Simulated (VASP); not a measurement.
# KHgF3: single point with PBEsol

Crystal: KHgF3.

```
K Hg F
1.0
     3.12307   -3.13238    0.00000
     3.12307    3.13238    0.00000
     0.00000    0.00000    4.42289
K Hg F
1 1 3
Direct
  0.00000 0.00000 0.50000
  0.50000 0.50000 0.00000
  0.50000 0.50000 0.50000
  0.50000 0.00000 0.00000
  0.00000 0.50000 0.00000
```

* Program: VASP 6.6.1
* Task: single point
* Functional: PBEsol
* Potentials or basis: VASP PAW PBE potentials, release 64 (K_sv, Hg, F)
* Cutoff: 520 eV
* k mesh: 8 × 8 × 8
* Occupations: gaussian, width 0.02 eV
* Spin: no spin polarisation

* Pressure: 4.7 GPa
* Band gap on the k mesh: 0.29 eV (least direct gap 3.41 eV)

Levels at points of the mesh, in eV from the valence-band top:
```tsv
k point	band 19	band 20	band 21	band 22	band 23	band 24
(0.00, 0.00, 0.00)	-3.12	-3.12	-3.12	0.29	6.37	6.93
(0.50, 0.00, 0.00)	-2.53	-2.53	-2.27	3.17	5.45	7.61
(0.50, 0.50, 0.00)	-2.56	-2.53	0.00	4.51	7.09	7.10
(0.00, 0.00, 0.50)	-2.53	-2.53	-2.27	3.17	5.45	7.61
(0.50, 0.00, 0.50)	-2.56	-2.53	0.00	4.51	7.10	7.10
(0.50, 0.50, 0.50)	-2.45	0.00	0.00	5.93	6.25	6.26
```

Run time: 3.6 min on 1 thread of Intel(R) Xeon(R) Platinum 8259CL CPU @ 2.50GHz (Skylake/Cascade Lake), with other jobs on the host, peak memory 0.38 GiB.

Caveat: the cell stands under pressure; the PAW data sets were made with another functional, which shifts forces and pressure a little; spin-orbit coupling is left out, which moves the levels of the heavy elements. A k mesh can miss the band edges.
